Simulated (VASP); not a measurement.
# Si (P6_3/mmc) in VASP: single point with PBE

Aim: the single point of Si with PBE.

Everything below comes from runs of VASP 6.6.1. Logs are shortened: lines on timing, memory, paths and dates and some standing lists are left out, and cuts for length are marked.

**1. The cell of the first run**

The structure is hexagonal, space group P6_3/mmc (No. 194). The conventional cell has a = 3.831 Å, b = 3.831 Å, c = 6.333 Å, α = 90.00°, β = 90.00°, γ = 120.00°. Within 3.1 Å of Si (site symmetry 3m) lie 4 Si at 2.35 to 2.37 Å.

**2. Single point, PBE**

INCAR

```
ALGO = Normal ; EDIFF = 1E-6
ENCUT = 500 ; GGA = PE
GGA_COMPAT = F ; ISIF = 2
ISMEAR = 1 ; ISYM = 0
LASPH = T ; LCHARG = T
LELF = T ; LREAL = F
LVHAR = T ; LWAVE = F
NBANDS = 16 ; NELM = 120
PREC = Accurate ; SIGMA = 0.1
```

KPOINTS

```
Automatic mesh
0
Gamma
  6 6 3
  0.5 0.5 0.5
```

POSCAR

```
Si
1.0
    3.8313174600      0.0000000000      0.0000000000
   -1.9156587300      3.3180182500      0.0000000000
    0.0000000000      0.0000000000      6.3326220000
Si
4
Direct
    0.3333333301      0.6666666707      0.0630095006
    0.6666666699      0.3333333293      0.5630095006
    0.3333333301      0.6666666707      0.4369904994
    0.6666666699      0.3333333293      0.9369904994
```

Potentials or basis: VASP PAW PBE potentials, release 64 (Si).

Run with:

```
$ cat potpaw_PBE.64/Si/POTCAR > POTCAR
$ mpirun -np 1 vasp_std > vasp.out
```

OUTCAR:

```text
EDIFF = 1E-6
   ENCUT = 500
   GGA = PE
   ISIF = 2
   ISMEAR = 1
   ISYM = 0
   LASPH = T
   LREAL = F
   NELM = 120
   PREC = Accurate

 ion  position               nearest neighbor table
   1  0.333  0.667  0.063-   4 2.35   4 2.35   4 2.35   3 2.37
   2  0.667  0.333  0.563-   3 2.35   3 2.35   3 2.35   4 2.37
   3  0.333  0.667  0.437-   2 2.35   2 2.35   2 2.35   1 2.37
   4  0.667  0.333  0.937-   1 2.35   1 2.35   1 2.35   2 2.37

IMPORTANT INFORMATION: All symmetrisations will be switched off!
NOSYMM: (Re-)initialisation of all symmetry stuff for point group C_1.

----------------------------------------------------------------------------------------

                                     Primitive cell

  volume of cell :      80.5027

  direct lattice vectors                    reciprocal lattice vectors
     3.831317460  0.000000000  0.000000000     0.261006823  0.150692360  0.000000000
    -1.915658730  3.318018250  0.000000000     0.000000000  0.301384720  0.000000000
     0.000000000  0.000000000  6.332622000     0.000000000  0.000000000  0.157912473

  length of vectors
     3.831317460  3.831317460  6.332622000     0.301384720  0.301384720  0.157912473

  position of ions in fractional coordinates (direct lattice)
     0.333333330  0.666666671  0.063009501
     0.666666670  0.333333329  0.563009501
     0.333333330  0.666666671  0.436990499
     0.666666670  0.333333329  0.936990499

  ion indices of the primitive-cell ions
   primitive index   ion index
                 1           1
                 2           2
                 3           3
                 4           4

----------------------------------------------------------------------------------------

 KPOINTS: Automatic mesh

Automatic generation of k-mesh.
 Grid dimensions read from file:
 generate k-points for:    6    6    3

 Generating k-lattice:

  Cartesian coordinates                     Fractional coordinates (reciprocal lattice)
     0.043501137  0.025115393  0.000000000     0.166666667  0.000000000  0.000000000
     0.000000000  0.050230787  0.000000000     0.000000000  0.166666667  0.000000000
     0.000000000  0.000000000  0.052637491     0.000000000  0.000000000  0.333333333

  Length of vectors
     0.050230787  0.050230787  0.052637491

  Shift w.r.t. Gamma in fractional coordinates (k-lattice)
     0.500000000  0.500000000  0.500000000

 Subroutine IBZKPT returns following result:
 ===========================================

 Found    162 irreducible k-points:

 Following reciprocal coordinates:
            Coordinates               Weight
  0.083333  0.083333  0.166667      2.000000
 -0.083333  0.166667  0.166667      2.000000
 -0.166667  0.083333  0.166667      2.000000
 -0.083333 -0.083333  0.166667      2.000000
  0.083333 -0.166667  0.166667      2.000000
  0.166667 -0.083333  0.166667      2.000000
[... 16 lines left out ...]
  0.083333  0.500000  0.166667      2.000000
  0.500000 -0.416667  0.166667      2.000000
 [... further k-points ...]
   k-points           NKPTS =    162   k-points in BZ     NKDIM =    162   number of bands    NBANDS=     16
   number of dos      NEDOS =    301   number of ions     NIONS =      4
   total plane-waves  NPLWV =  37632
   dimension x,y,z NGX =    28 NGY =   28 NGZ =   48
   dimension x,y,z NGXF=    56 NGYF=   56 NGZF=   96
   ions per type =               4
   NGX,Y,Z   is equivalent  to a cutoff of  12.15, 12.15, 12.60 a.u.
   NGXF,Y,Z  is equivalent  to a cutoff of  24.30, 24.30, 25.20 a.u.
 SYSTEM =  unknown system
   PREC   = accura    normal or accurate (medium, high low for compatibility)
   ISTART =      0    job   : 0-new  1-cont  2-samecut
   ICHARG =      2    charge: 1-file 2-atom 10-const
   ISPIN  =      1    spin polarized calculation?
   LNONCOLLINEAR =      F non collinear calculations
   LSORBIT =      F    spin-orbit coupling
   LASPH  =      T    aspherical Exc in radial PAW
   ENCUT  =  500.0 eV  36.75 Ry    6.06 a.u.   6.99  6.99 11.55*2*pi/ulx,y,z
   NELM   =    120;   NELMIN=  2; NELMDL= -5     # of ELM steps
   EDIFF  = 0.1E-05   stopping-criterion for ELM
   LREAL  =      F    real-space projection
   EDIFFG = 0.1E-04   stopping-criterion for IOM
   NSW    =      0    number of steps for IOM
   IBRION =     -1    ionic relax: 0-MD 1-quasi-New 2-CG
   NFREE  =      0    steps in history (QN), initial steepest desc. (CG)
   ISIF   =      2    stress and relaxation
   ISYM   =      0    0-nonsym 1-usesym 2-fastsym
   POTIM  = 0.5000    time-step for ionic-motion
   TEBEG  =    0.0;   TEEND  =   0.0 temperature during run
   PSTRESS=    0.0 pullay stress
   NELECT =      16.0000    total number of electrons
   NUPDOWN=      -1.0000    fix difference up-down
   EMIN   =  10.00;   EMAX   =-10.00  energy-range for DOS
   EFERMI =   0.00;   METHOD = LEGACY
   ISMEAR =     1;   SIGMA  =   0.10  broadening in eV -4-tet -1-fermi 0-gaus
   EFERMI_NEDOS =   21; number of points for ismear=-14 and -15
   IALGO  =     38    algorithm
   IMIX   =      4    mixing-type and parameters
     AMIX     =   0.40;   BMIX     =  1.00
     AMIX_MAG =   1.60;   BMIX_MAG =  1.00
  volume/ion in A,a.u.               =      20.13       135.81
  Fermi-wavevector in a.u.,A,eV,Ry     =   0.955384  1.805414 12.418837  0.912759
  Thomas-Fermi vector in A             =   2.084217
   LORBIT       =      0    0 simple, 1 ext, 2 COOP (PROOUT), +10 PAW based schemes
   GGA     = PE    functional components
   LHFCALC =     F    Hartree Fock is set to
   AEXX    =    0.0000 exact exchange contribution
   IVDW    =     0    specifies the selected vdW correction
   LEPSILON=     F    determine dielectric tensor
   LRPA    =     F    only Hartree local field effects (RPA)
 non-spin polarized calculation
 Methfessel and Paxton  Order N= 1 SIGMA  =   0.10
  energy-cutoff  :      500.00
  volume of cell :       80.50
 maximum number of plane-waves:      2057
   NGX = 13   NGY = 13   NGZ = 23

 number of electron      15.9999999 magnetization

 Free energy of the ion-electron system (eV)
  ---------------------------------------------------
  ext. energy  EPLUGINS =         0.00000000
  ---------------------------------------------------
  free energy    TOTEN  =       -21.66825318 eV

  energy without entropy =      -21.66846794  energy(sigma->0) =      -21.66832477

 E-fermi :   5.7901     XC(G=0):  -9.3860

 val. band max:        5.7058996198   @ k =   0.0833   0.0000   0.1667
 cond. band min:       6.6020740604   @ k =   0.4167  -0.4167   0.1667
 fundamental gap:      0.8961744406
 Fermi energy:         5.7900868738

 k-point     1 :       0.0833    0.0833    0.1667
  band No.  band energies     occupation
      1      -5.8344      2.00000
      2      -3.9629      2.00000
      3      -0.5867      2.00000
      4       3.0961      2.00000
      5       3.9798      2.00000
      6       4.1448      2.00000
[... 8 lines left out ...]
     15      11.3737      0.00000
     16      11.6968      0.00000

 k-point     2 :      -0.0833    0.1667    0.1667
  band No.  band energies     occupation
      1      -5.8344      2.00000
      2      -3.9629      2.00000
      3      -0.5867      2.00000
      4       3.0961      2.00000
      5       3.9798      2.00000
      6       4.1448      2.00000
[... 8 lines left out ...]
     15      11.3737      0.00000
     16      11.6968      0.00000

 k-point     3 :      -0.1667    0.0833    0.1667
  band No.  band energies     occupation
      1      -5.8344      2.00000
      2      -3.9629      2.00000
      3      -0.5867      2.00000
      4       3.0961      2.00000
      5       3.9798      2.00000
      6       4.1448      2.00000
[... 8 lines left out ...]
     15      11.3737      0.00000
     16      11.6968      0.00000

 k-point     4 :      -0.0833   -0.0833    0.1667
  band No.  band energies     occupation
      1      -5.8344      2.00000
      2      -3.9629      2.00000
      3      -0.5867      2.00000
      4       3.0961      2.00000
      5       3.9798      2.00000
      6       4.1448      2.00000
[... 8 lines left out ...]
     15      11.3737      0.00000
     16      11.6968      0.00000

 k-point     5 :       0.0833   -0.1667    0.1667
  band No.  band energies     occupation
      1      -5.8344      2.00000
      2      -3.9629      2.00000
      3      -0.5867      2.00000
      4       3.0961      2.00000
      5       3.9798      2.00000
      6       4.1448      2.00000
[... 8 lines left out ...]
     15      11.3737      0.00000
     16      11.6968      0.00000

 k-point     6 :       0.1667   -0.0833    0.1667
  band No.  band energies     occupation
      1      -5.8344      2.00000
      2      -3.9629      2.00000
      3      -0.5867      2.00000
      4       3.0961      2.00000
      5       3.9798      2.00000
      6       4.1448      2.00000
[... 8 lines left out ...]
     15      11.3737      0.00000
     16      11.6968      0.00000
[... 267 lines left out ...]
 k-point    21 :       0.5000    0.4167    0.1667
  band No.  band energies     occupation
      1      -3.9465      2.00000
      2      -2.4380      2.00000
      3      -1.6579      2.00000
      4      -0.0583      2.00000
      5       1.7025      2.00000
      6       2.7134      2.00000
[... 8 lines left out ...]
     15      14.0285      0.00000
     16      14.2361      0.00000

 k-point    22 :      -0.4167   -0.0833    0.1667
  band No.  band energies     occupation
      1      -3.9465      2.00000
      2      -2.4380      2.00000
      3      -1.6579      2.00000
      4      -0.0583      2.00000
      5       1.7025      2.00000
      6       2.7134      2.00000
[... 8 lines left out ...]
     15      14.0285      0.00000
     16      14.2363      0.00000

 k-point    23 :       0.0833    0.5000    0.1667
  band No.  band energies     occupation
      1      -3.9465      2.00000
      2      -2.4380      2.00000
      3      -1.6579      2.00000
      4      -0.0583      2.00000
      5       1.7025      2.00000
      6       2.7134      2.00000
[... 8 lines left out ...]
     15      14.0285      0.00000
     16      14.2363      0.00000

 k-point    24 :       0.5000   -0.4167    0.1667
  band No.  band energies     occupation
      1      -3.9465      2.00000
      2      -2.4380      2.00000
      3      -1.6579      2.00000
      4      -0.0583      2.00000
      5       1.7025      2.00000
      6       2.7134      2.00000
[... 8 lines left out ...]
     15      14.0285      0.00000
     16      14.2361      0.00000

 [... further k-points ...]

------------------------ aborting loop because EDIFF is reached ----------------------------------------

  FORCE on cell =-STRESS in cart. coord.  units (eV):
  Direction    XX          YY          ZZ          XY          YZ          ZX
  --------------------------------------------------------------------------------------
  -------------------------------------------------------------------------------------
  Total        0.6534712      0.6534724      0.6740595     -0.0000055     -0.0000004      0.0000002
  in kB       13.0054849     13.0055082     13.4152365     -0.0001093     -0.0000088      0.0000037
  external PRESSURE =      13.1420765 kB  Pullay stress =       0.0000000 kB

 VOLUME and BASIS-vectors are now :
 -----------------------------------------------------------------------------
  energy-cutoff  :      500.00
  volume of cell :       80.50
      direct lattice vectors                 reciprocal lattice vectors
     3.831317460  0.000000000  0.000000000     0.261006823  0.150692360  0.000000000
    -1.915658730  3.318018250  0.000000000     0.000000000  0.301384720  0.000000000
     0.000000000  0.000000000  6.332622000     0.000000000  0.000000000  0.157912473

 POSITION                                       TOTAL-FORCE (eV/Angst)
 -----------------------------------------------------------------------------------
     -0.00000      2.21201      0.39902         0.000000     -0.000000     -0.005267
      1.91566      1.10601      3.56533        -0.000000      0.000000     -0.005267
     -0.00000      2.21201      2.76730         0.000000     -0.000000      0.005267
      1.91566      1.10601      5.93361        -0.000000      0.000000      0.005267
 -----------------------------------------------------------------------------------
    total drift:                                0.000000      0.000000     -0.000000

  FREE ENERGIE OF THE ION-ELECTRON SYSTEM (eV)
  ---------------------------------------------------
  free  energy   TOTEN  =       -21.6682531771 eV

  energy  without entropy=      -21.6684679448  energy(sigma->0) =      -21.66832477
```

Run time: 2.1 min. Hardware: 1 thread of Intel Xeon Platinum 8488C (Sapphire Rapids), shared host; peak memory 0.27 GiB.

What came out:

* Free energy: -21.6683 eV
* Pressure: 1.3 GPa
* Largest force: 0.005 eV/Å
* Band gap on the k mesh: 0.90 eV, indirect (least direct gap 1.86 eV)

Forces on the atoms (eV/Å):
```
Si   0.000  0.000 -0.005
Si   0.000  0.000 -0.005
Si   0.000  0.000  0.005
Si   0.000  0.000  0.005
```

Levels at points of the mesh, in eV from the valence-band top:
| k point | band 4 | band 5 | band 6 | band 7 | band 8 | band 9 | band 10 | band 11 | band 12 | band 13 |
| --- | --- | --- | --- | --- | --- | --- | --- | --- | --- | --- |
| (0.08, 0.08, 0.17) | -2.61 | -1.73 | -1.56 | -0.59 | -0.33 | 2.22 | 2.27 | 3.31 | 3.60 | 4.24 |
